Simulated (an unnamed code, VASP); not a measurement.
# Ta in two plane-wave programs

Wanted: the spread between two codes on one cell, functional and k mesh. Of the first pair: The structure shown is the start of the unnamed-code relaxation below; VASP solves that cell, so the two are compared at the walk's first step.

Program: the unnamed code. Level of theory: plane waves, with VASP 6.6.1 beside it; PBEsol. Results are calculated unless marked as measured.

### Step 1. Set-up

The cell holds 8 atoms: 8 Ta. Cell: a = 3.303 Å, b = 3.303 Å, c = 24.559 Å, α = 90.0°, β = 90.0°, γ = 90.0°. It derives from Ta. As first built, before any earlier steps moved the atoms or strained the cell (in the runner's words): stoichiometric True; symmetric True. Vacuum lies along c.

### Step 2. The unnamed code: relaxation, PBEsol

The unnamed code runs on its default PAW (the set named soft_2) files.

The two programs are compared at the cell with which this relaxation starts, whose forces are those of its first step.

input.yaml reads:

```yaml
crystal:
  lattice:
    - [3.30256, 0.0, 0.0]
    - [0.0, 3.30256, 0.0]
    - [0.0, 0.0, 24.55896]
  atoms:
    - { symbol: Ta, position: [1.0, 1.0, 0.735330812] }
    - { symbol: Ta, position: [0.5, 0.5, 0.668093437] }
    - { symbol: Ta, position: [1.0, 1.0, 0.600856062] }
    - { symbol: Ta, position: [0.5, 0.5, 0.533618687] }
    - { symbol: Ta, position: [1.0, 1.0, 0.466381313] }
    - { symbol: Ta, position: [0.5, 0.5, 0.399143938] }
    - { symbol: Ta, position: [1.0, 1.0, 0.331906563] }
    - { symbol: Ta, position: [0.5, 0.5, 0.264669188] }
kpoints:
  mp_grid: { grid: [10, 10, 1] }
scf:
  occupations: { method: fermi_dirac, width: 0.05 }
  n_extra_bands: 8
hamiltonian:
  xc: pbesol
  pseudopotentials: { kind: paw }
output:
  forces: true
  write_potential: true
  volumetric_format: []
relax:
  f_tol: 0.03
  max_steps: 45
  constraints: [{ sites: [3, 4] }]
```

Launch:

```console
> dft run input.yaml --threads 4 --pin off --max-ram 8192MiB --backend cpu --events-out ev --progress --plain --runs-dir out
```

Numbers of over 12 decimals in the logs are rounded to 6 here.

The program printed:

```text
scf.n_extra_bands = 8 over 52 filled bands (N_el = 104.0): the run solves 60 bands
Engine: dft, x86_64-unknown-linux-gnu
Pseudopotentials: kind: paw
Pseudopotential: Ta, paw, valence charge 13, recommended cutoff 420 eV (normal), Ta.paw
Functional definition: PBEsol
  exchange = pbesol_x
  correlation = pbesol_c
Crystal: 8 atoms, lattice volume = 267.862 Å³
Basis set: ecut = 420 eV, 5307 PW (Γ), exchange–correlation on 48×48×360 points (8 copies of the dense FFT grid, shifted against one another)
Bands: 60, of which v1, the nominal top of the filled ones, is band 52 counted from 1 (51 counted from 0)
Symmetry: 16 space group operations
Space group: P4/nmm (ITA 129), of the structure as read, at distance tolerance 6.4e-5 Å
k-points: 21 of 100
Non-local potential: Ta, projectors of the file, l = 0: 3, l = 1: 2, l = 2: 2, l = 3: 1
PAW form: soft (Blöchl's): semilocal exchange-correlation on the pseudo side does not see the compensation charge
PAW frozen core: Ta, regenerated for the run's functional, and the local potential with it (the file was generated under x = pbe(κ = 0.804, μ = 0.219515), c = pbe(β = 0.066725))
PAW one-centre angular grid: Ta, 590 points (default); XC on 64 Gauss nodes
Initial density: superposition of atomic densities (neutral atoms: chi_scale 0, normalization atom), corrected by the library's trained network
Initial wavefunctions: pseudopotential atomic-orbital guess
Functional: x = pbesol(κ = 0.804, μ = 0.123457), c = pbesol(β = 0.046)
SCF iter   1: F=—  HF=-78448.063940 eV  |F-HF|=—  |Δ(HF+E_count)|=         —  Δρ=1.14e-2  dr2=1.16e1  ethr=1.77e-3  ⟨swp⟩=9.4  Hψ=5850  notcnv=0  defer=1
preconditioner: auto → LDOS  [metal: Δε(μ)=0.003 eV  Ē_g=3.290 eV  σ=0.050 eV  W_gap=0.02  n_scr=62 (ndim 8)  ℏωp=14.3 eV  f_vac=0.384  D(μ)=7.99/eV (n_scr^D=62)  β→1.0]
SCF iter   2: F=—  HF=-78447.919803 eV  |F-HF|=—  |Δ(HF+E_count)|=   1.44e-1  Δρ=7.22e-3  dr2=2.58e0  ethr=1.77e-3  ⟨swp⟩=3.9  Hψ=2133  notcnv=0  defer=6
SCF iter   3: F=—  HF=-78447.830122 eV  |F-HF|=—  |Δ(HF+E_count)|=   8.97e-2  Δρ=1.26e-3  dr2=7.81e-2  ethr=1.77e-3  ⟨swp⟩=2.9  Hψ=1682  notcnv=0  defer=6
SCF iter   4: F=—  HF=-78447.831568 eV  |F-HF|=—  |Δ(HF+E_count)|=   1.45e-3  Δρ=3.50e-4  dr2=1.49e-3  ethr=7.51e-5  ⟨swp⟩=2.1  Hψ=1571  notcnv=0  defer=6
SCF iter   5: F=—  HF=-78447.831612 eV  |F-HF|=—  |Δ(HF+E_count)|=   4.38e-5  Δρ=1.37e-4  dr2=1.97e-4  ethr=1.43e-6  ⟨swp⟩=2.9  Hψ=2153  notcnv=0  defer=6
SCF iter   6: F=—  HF=-78447.831607 eV  |F-HF|=—  |Δ(HF+E_count)|=   4.53e-6  Δρ=3.43e-5  dr2=3.83e-5  ethr=1.90e-7  ⟨swp⟩=2.1  Hψ=1770  notcnv=0  defer=6
SCF iter   7: F=-78447.831607 eV  HF=-78447.831607 eV  |F-HF|=7.64e-9  |Δ(HF+E_count)|=   5.42e-8  Δρ=8.25e-6  dr2=3.59e-7  ethr=2.16e-8  ⟨swp⟩=13.8  Hψ=11747  notcnv=0
SCF 1 converged in 7 iterations: F = -78447.831607 eV  dr2 = 3.59e-7
  greatest PAW one-centre occupation: 1.000 electrons in one spin orbital (limit 2), on the Ta atom at site 4 (counted from 0), in its partial waves of l = 0
relax step   1: F+E_penalty+E_count = -78447.83160724 eV  Δ(F+E_penalty+E_count) = +0.000e0 eV  max|allowed force component| = 1.650e0 eV/Å  Δτ_max = 0.0000 Å  (7 SCF iters, dr2 threshold 2.25e-5 eV, accepted)
[...]
relax step   2: F+E_penalty+E_count = -78448.19388708 eV  Δ(F+E_penalty+E_count) = -3.623e-1 eV  max|allowed force component| = 8.680e-1 eV/Å  Δτ_max = 0.1949 Å  (6 SCF iters, dr2 threshold 1.00e-4 eV, accepted)
[...]
relax step   4: F+E_penalty+E_count = -78448.26733254 eV  Δ(F+E_penalty+E_count) = -4.073e-2 eV  max|allowed force component| = 5.869e-2 eV/Å  Δτ_max = 0.0986 Å  (6 SCF iters, dr2 threshold 1.73e-5 eV, accepted)
[...]
relax step   5: F+E_penalty+E_count = -78448.26778130 eV  Δ(F+E_penalty+E_count) = -4.488e-4 eV  max|allowed force component| = 4.637e-3 eV/Å  Δτ_max = 0.0083 Å  (6 SCF iters, accepted)
NSCF: frozen V_eff on 21 k-points
the band table was solved once a step of the walk had ended and its energy, with any forces and stress, was formed, with the checks that follow a solve (5838 applications of the Hamiltonian). They found nothing against the state; the energy, forces and stress were not computed again (output.eigenvalues in the input reference)
WARN: The output density's exchange-correlation potential varies sharply where the density is thin. Do not read a vacuum level from v_tot or v_xc, or from such a field of the output density. On a cell that repeats whose density bears no net charge and no dipole along the vacuum's axis use v_es (v_loc + v_h of the components); under efield.dipole_correction with no amplitude use v_es + v_field, which holds any externa [...]
SCF converged after 6 iterations
Free energy (F): -78448.267781 eV
Harris-Foulkes:  -78448.267781 eV  (|F-HF|=7.80e-9)
Internal energy: -78448.199757 eV  (E = F + TS)
E sigma→0 (E₀):  -78448.233769 eV
Entropy (-TS):   -0.068024 eV (-8.503 meV/atom)
Fermi energy:    8.332615 eV
--- Per-component energies (eV) ---
  E_band       = -1911.501831
  E_kinetic    = 2925.192161
  E_local      = -87467.994464  (includes V_loc(G=0)·N_el)
  E_nonlocal   = 142.773273
  E_hartree    = 42517.307345
  E_xc         = -1731.660250
  E_vxc        = -1624.967202  (∫ρ·V_xc dr)
  E_paw        = -66180.477022  (= ΣΔE_a)
  E_vpaw       = -921.091252  (= ΣTr[D̂ρ^β])
  E_aug_tail   = 0.001164  (compensation charges beyond the density's cutoff)
  E_ewald      = 31344.948864
  E_core_change = 1.709172  (= ΣΔE_core)
  E_smearing   = -0.068024  (= −TS)
  E_closure    = 0.000000  (closes the sum)
  Σ components = -78448.267781   (vs F -78448.267781, Δ=0.00e0)
--- Forces (eV/Å), atoms counted from 1 ---
  atom   1  Ta    -0.00000000     0.00000000    -0.00463676
  atom   2  Ta     0.00000000    -0.00000000     0.00080334
  atom   3  Ta    -0.00000000    -0.00000000     0.00355429
  atom   4  Ta    -0.00000000    -0.00000000    -0.44969674
  atom   5  Ta    -0.00000000    -0.00000000     0.44969674
  atom   6  Ta    -0.00000000    -0.00000000    -0.00355429
  atom   7  Ta     0.00000000    -0.00000000    -0.00080334
  atom   8  Ta    -0.00000000     0.00000000     0.00463676
  max |Σ_I F_I| component: 1.65e-17 eV/Å
--- Band table (eV; the first three rows and the last of 21) ---
  k-point 0: bands = [... 48 lower, 8.8757, 8.9752, 8.9752, 8.9909, 8.9909, 9.1304, 9.1304, 9.2582, ... 4 higher]
  k-point 1: bands = [... 48 lower, 8.3279, 8.7102, 8.7241, 8.7343, 8.9264, 9.1560, 9.3147, 9.3652, ... 4 higher]
  k-point 2: bands = [... 48 lower, 7.9469, 8.1515, 8.2781, 8.6743, 8.6754, 8.9433, 9.0795, 9.7386, ... 4 higher]
  k-point 20: bands = [... 48 lower, 7.4219, 7.4219, 8.1323, 8.1323, 9.1821, 9.1821, 10.5835, 10.5835, ... 4 higher]
--- Relaxed structure (5 steps of the walk, 5 accepted, 0 SCFs on fresh bases) ---
  F+E_penalty+E_count = -78448.26778130 eV   max|allowed force component| = 4.637e-3 eV/Å
  atoms:
    - { symbol: Ta, position: [1.000000, 1.000000, 0.725715] }
    - { symbol: Ta, position: [0.500000, 0.500000, 0.668009] }
    - { symbol: Ta, position: [1.000000, 1.000000, 0.601447] }
    - { symbol: Ta, position: [0.500000, 0.500000, 0.533619] }
    - { symbol: Ta, position: [1.000000, 1.000000, 0.466381] }
    - { symbol: Ta, position: [0.500000, 0.500000, 0.398553] }
    - { symbol: Ta, position: [1.000000, 1.000000, 0.331991] }
    - { symbol: Ta, position: [0.500000, 0.500000, 0.274285] }
```

It took 27 s on 4 threads of Intel Xeon at 2.80GHz (Skylake/Cascade Lake), shared host; peak memory 0.85 GiB.

### Step 3. VASP: single point, PBEsol, start cell, pair 1

The same cell, functional, mesh and smearing now go to VASP, with its own data sets.

Lines of VASP's logs that name or quote its potential files are left out.

INCAR reads:

```
SYSTEM = Ta
PREC = Accurate
ENCUT = 400
EDIFF = 1E-06
NELM = 120
ISMEAR = -1
SIGMA = 0.05
LREAL = .FALSE.
ALGO = Normal
GGA = PS
NBANDS = 54
LASPH = .TRUE.
LORBIT = 11
LWAVE = .FALSE.
LCHARG = .FALSE.
ISIF = 2
GGA_COMPAT = .FALSE.
KPAR = 2
```

POSCAR reads:

```
Ta
1.0
    3.3025600000      0.0000000000      0.0000000000
    0.0000000000      3.3025600000      0.0000000000
    0.0000000000      0.0000000000     24.5589600000
Ta
8
Direct
    1.0000000000      0.0000000000      0.7353308121
    0.5000000000      0.5000000000      0.6680934372
    1.0000000000      0.0000000000      0.6008560623
    0.5000000000      0.5000000000      0.5336186874
    1.0000000000      0.0000000000      0.4663813126
    0.5000000000      0.5000000000      0.3991439377
    1.0000000000      0.0000000000      0.3319065628
    0.5000000000      0.5000000000      0.2646691879
```

KPOINTS reads:

```
Automatic mesh
0
Gamma
10 10 1
0 0 0
```

The projector-augmented-wave data sets are Ta_pv (PBE family, release 64).

Launch:

```console
> mpirun -np 2 vasp_std
```

The program printed:

```text
[banner, memory and clock lines left out]
running    2 mpi-ranks, on    1 nodes
 distrk:  each k-point on    1 cores,    2 groups
 distr:  one band on    1 cores,    1 groups

 POSCAR found type information on POSCAR Ta
 POSCAR found :  1 types and       8 ions
|                                                                             |
|               ----> ADVICE to this user running VASP <----                  |
|                                                                             |
|     You enforced a specific xc type in the INCAR file but a different       |
|     [... a line on the potential file left out ...]
|     I HOPE YOU KNOW WHAT YOU ARE DOING!                                     |
|                                                                             |

 LDA part: xc-table for (Slater+PW92), standard interpolation
 POSCAR, INCAR and KPOINTS ok, starting setup
 FFT: planning ... GRIDC
 FFT: planning ... GRID_SOFT
 FFT: planning ... GRID
 WAVECAR not read
 entering main loop
       N       E                     dE             d eps       ncg     rms          rms(c)
DAV:   1     0.746201561212E+03    0.74620E+03   -0.44965E+04  2788   0.127E+03
DAV:   2    -0.688034917382E+02   -0.81501E+03   -0.79781E+03  2576   0.398E+02
DAV:   3    -0.104993243658E+03   -0.36190E+02   -0.35054E+02  2970   0.722E+01
DAV:   4    -0.106397448374E+03   -0.14042E+01   -0.13846E+01  3072   0.129E+01
DAV:   5    -0.106440079010E+03   -0.42631E-01   -0.42469E-01  3082   0.203E+00    0.379E+01
DAV:   6    -0.147876485920E+03   -0.41436E+02   -0.31756E+02  3250   0.614E+01    0.298E+01
DAV:   7    -0.111468039671E+03    0.36408E+02   -0.57705E+02  3312   0.477E+01    0.231E+01
DAV:   8    -0.103063176330E+03    0.84049E+01   -0.10789E+02  2960   0.280E+01    0.114E+01
DAV:   9    -0.980315338199E+02    0.50316E+01   -0.18744E+01  3060   0.141E+01    0.636E+00
DAV:  10    -0.970117210302E+02    0.10198E+01   -0.26622E+00  3064   0.677E+00    0.426E+00
DAV:  11    -0.967523591132E+02    0.25936E+00   -0.35429E-01  2926   0.225E+00    0.359E+00
DAV:  12    -0.964888862606E+02    0.26347E+00   -0.16351E-01  2868   0.131E+00    0.265E+00
DAV:  13    -0.962770538674E+02    0.21183E+00   -0.46621E-01  2842   0.256E+00    0.980E-01
DAV:  14    -0.962998837880E+02   -0.22830E-01   -0.86506E-02  2648   0.134E+00    0.107E+00
[...]
DAV:  21    -0.962718276009E+02   -0.98461E-04   -0.10701E-04  2374   0.333E-02    0.162E-02
DAV:  22    -0.962718232321E+02    0.43688E-05   -0.39191E-05  2358   0.210E-02    0.481E-03
DAV:  23    -0.962718477927E+02   -0.24561E-04   -0.91004E-06  2398   0.992E-03    0.446E-03
DAV:  24    -0.962718650896E+02   -0.17297E-04   -0.41939E-06  1998   0.951E-03    0.266E-03
DAV:  25    -0.962718757511E+02   -0.10662E-04   -0.12474E-06  1650   0.422E-03    0.151E-03
DAV:  26    -0.962718782968E+02   -0.25457E-05   -0.40386E-07  1586   0.203E-03    0.619E-04
DAV:  27    -0.962718794681E+02   -0.11713E-05   -0.20291E-07  1516   0.136E-03    0.272E-04
DAV:  28    -0.962718796649E+02   -0.19689E-06   -0.68121E-08  1468   0.585E-04
   1 F= -.96271880E+02 E0= -.96237017E+02  d E =-.697244E-01
```

From OUTCAR (step 3):

```text
ion  position               nearest neighbor table
   1  0.000  0.000  0.735-   2 2.86   2 2.86   2 2.86   2 2.86   3 3.30
   2  0.500  0.500  0.668-   1 2.86   3 2.86   1 2.86   3 2.86   1 2.86   3 2.86   1 2.86   3 2.86
                             4 3.30
   3  0.000  0.000  0.601-   4 2.86   4 2.86   4 2.86   4 2.86   2 2.86   2 2.86   2 2.86   2 2.86
                             5 3.30   1 3.30
   4  0.500  0.500  0.534-   5 2.86   5 2.86   5 2.86   5 2.86   3 2.86   3 2.86   3 2.86   3 2.86
                             6 3.30   2 3.30
   5  0.000  0.000  0.466-   4 2.86   4 2.86   4 2.86   4 2.86   6 2.86   6 2.86   6 2.86   6 2.86
                             3 3.30   7 3.30
   6  0.500  0.500  0.399-   5 2.86   5 2.86   5 2.86   5 2.86   7 2.86   7 2.86   7 2.86   7 2.86
                             4 3.30   8 3.30
   7  0.000  0.000  0.332-   6 2.86   8 2.86   6 2.86   8 2.86   6 2.86   8 2.86   6 2.86   8 2.86
                             5 3.30
   8  0.500  0.500  0.265-   7 2.86   7 2.86   7 2.86   7 2.86   6 3.30

  LATTYP: Found a simple tetragonal cell.
 ALAT       =     3.3025600000
 C/A-ratio  =     7.4363402936

 Subroutine GETGRP returns: Found 16 space group operations
 (whereof  8 operations were pure point group operations)

The static configuration has the point symmetry C_4v.
 The point group associated with its full space group is D_4h.

 Found     21 irreducible k-points:

   k-points           NKPTS =     21   k-points in BZ     NKDIM =     21   number of bands    NBANDS=     54

   dimension x,y,z NGX =    24 NGY =   24 NGZ =  160
   dimension x,y,z NGXF=    48 NGYF=   48 NGZF=  320

   ENCUT  =  400.0 eV  29.40 Ry    5.42 a.u.   5.39  5.39 40.05*2*pi/ulx,y,z

   NELECT =      88.0000    total number of electrons

 k-points in reciprocal lattice and weights: Automatic mesh
   0.00000000  0.00000000  0.00000000       0.010
   0.10000000  0.00000000  0.00000000       0.040
   0.20000000  0.00000000  0.00000000       0.040
   0.30000000  0.00000000  0.00000000       0.040
   0.40000000  0.00000000  0.00000000       0.040
   0.50000000  0.00000000  0.00000000       0.020
   0.10000000  0.10000000  0.00000000       0.040
   0.20000000  0.10000000  0.00000000       0.080
   0.30000000  0.10000000  0.00000000       0.080
[...]
0.50000000  0.40000000  0.00000000       0.040
   0.50000000  0.50000000  0.00000000       0.010

 average (electrostatic) potential at core
       1 -41.6128       2 -40.5556       3 -40.3886       4 -40.3195       5 -40.3195
       6 -40.3886       7 -40.5556       8 -41.6128

 E-fermi :   1.2172

 k-point     1 :       0.0000    0.0000    0.0000
  band No.  band energies     occupation
    ...
     35      -1.4653      2.00000
     36      -0.4968      2.00000
     37       0.7123      1.99992
     38       1.1633      1.49249
     39       1.1860      1.30205
     40       1.7247      0.00008
     41       1.7247      0.00008
     42       1.7568      0.00004
     43       1.7568      0.00004
     44       1.9129      0.00000
    ...

 k-point     2 :       0.1000    0.0000    0.0000
  band No.  band energies     occupation
    ...
     35      -1.3203      2.00000
     36      -0.4613      2.00000
     37       0.5557      2.00000
     38       1.0983      1.83034
     39       1.0998      1.82576
     40       1.3883      0.06322
     41       1.4348      0.02543
     42       1.4458      0.02046
     43       1.6001      0.00094
     44       1.7250      0.00008
    ...

 k-point     3 :       0.2000    0.0000    0.0000
  band No.  band energies     occupation
    ...
     39       0.8137      1.99937
     40       0.8200      1.99929
     41       0.9979      1.97543
     42       1.1430      1.63074
     43       1.1791      1.36391
     44       1.2835      0.41974
     45       1.6430      0.00040
     46       1.8311      0.00001
     47       1.9311      0.00000
     48       2.2738      0.00000
    ...

  Total      -10.4053203    -10.4053203     -7.6386591      0.0000000      0.0000000      0.0000000
  in kB      -62.2378571    -62.2378571    -45.6894893      0.0000000      0.0000000      0.0000000
  external PRESSURE =     -56.7217345 kB  Pullay stress =       0.0000000 kB

  energy-cutoff  :      400.00
  volume of cell :      267.86
      direct lattice vectors                 reciprocal lattice vectors
     3.302560000  0.000000000  0.000000000     0.302795407  0.000000000  0.000000000
     0.000000000  3.302560000  0.000000000     0.000000000  0.302795407  0.000000000
     0.000000000  0.000000000 24.558960000     0.000000000  0.000000000  0.040718337

 POSITION                                       TOTAL-FORCE (eV/Angst)
 -----------------------------------------------------------------------------------
      0.00000      0.00000     18.05896         0.000000      0.000000     -1.648778
      1.65128      1.65128     16.40768         0.000000      0.000000      1.229035
      0.00000      0.00000     14.75640         0.000000      0.000000      0.379782
      1.65128      1.65128     13.10512        -0.000000      0.000000     -0.321082
      0.00000      0.00000     11.45384         0.000000      0.000000      0.321082
      1.65128      1.65128      9.80256         0.000000     -0.000000     -0.379782
      0.00000      0.00000      8.15128         0.000000      0.000000     -1.229035
      1.65128      1.65128      6.50000        -0.000000     -0.000000      1.648778
 -----------------------------------------------------------------------------------
    total drift:                                0.000000     -0.000000     -0.000000

  FREE ENERGIE OF THE ION-ELECTRON SYSTEM (eV)
  ---------------------------------------------------
  free  energy   TOTEN  =       -96.2718796649 eV

  energy  without entropy=      -96.2021552862  energy(sigma->0) =      -96.23701748

 total charge
# of ion       s       p       d       tot
------------------------------------------
    1        0.371   6.066   2.261   8.698
    2        0.373   6.172   2.368   8.913
    3        0.367   6.172   2.392   8.931
    4        0.369   6.168   2.397   8.935
    5        0.369   6.168   2.397   8.935
    6        0.367   6.172   2.392   8.931
    7        0.373   6.172   2.368   8.913
    8        0.371   6.066   2.261   8.698
--------------------------------------------------
tot          2.962  49.157  18.835  70.953

[... 3 further parts left out ...]
```

### Step 4. Side by side

Known differences besides the potentials themselves: the data sets hold 104 valence electrons in the unnamed code (on its default PAW (the set named soft_2) files) and 88 in VASP; the cutoff is 420 eV in the unnamed code and 400 eV in VASP; the unnamed code makes its cores anew for this functional, VASP keeps those of its PBE data sets. Total energies have different zeros and are not compared.

Forces (eV/Å; atoms numbered as in POSCAR):

```tsv
atom	unnamed code x, y, z	VASP x, y, z
Ta1	0.000, 0.000, -1.650	0.000, 0.000, -1.649
Ta2	0.000, 0.000, 1.218	0.000, 0.000, 1.229
Ta3	0.000, 0.000, 0.379	0.000, 0.000, 0.380
Ta4	0.000, 0.000, -0.320	0.000, 0.000, -0.321
Ta5	0.000, 0.000, 0.320	0.000, 0.000, 0.321
Ta6	0.000, 0.000, -0.379	0.000, 0.000, -0.380
Ta7	0.000, 0.000, -1.218	0.000, 0.000, -1.229
Ta8	0.000, 0.000, 1.650	0.000, 0.000, 1.649
```

The forces differ by 3.2 meV/Å r.m.s., which is 0.5 % of the r.m.s. force of 0.611 eV/Å (both taken over all components). Where the cell holds vacuum, a pressure given here is an average over it and none of the material.

### Step 5. The unnamed code: relaxation, PBEsol

This run makes the geometry at which the two programs are then compared.

The structure compared here is the end of the unnamed-code relaxation.

This is the run of step 2 again, met here at its other cell.

(Part 1 of 2 ends here.)

[Lines on the potential files, build, host, timing and source positions are cut from VASP's logs without a mark.]

[Logs are printed without paths, hosts, clocks, repeated set-up lines and the standing remarks that a program may print on its own settings, such as how far it seeks lower states.]

[Hosts, paths, dates, database ids (printed as entryN), source tags and the programs' standing remarks are cut or masked in the printed files.]

[VASP runs that did not converge can be left out without a line of their own.]
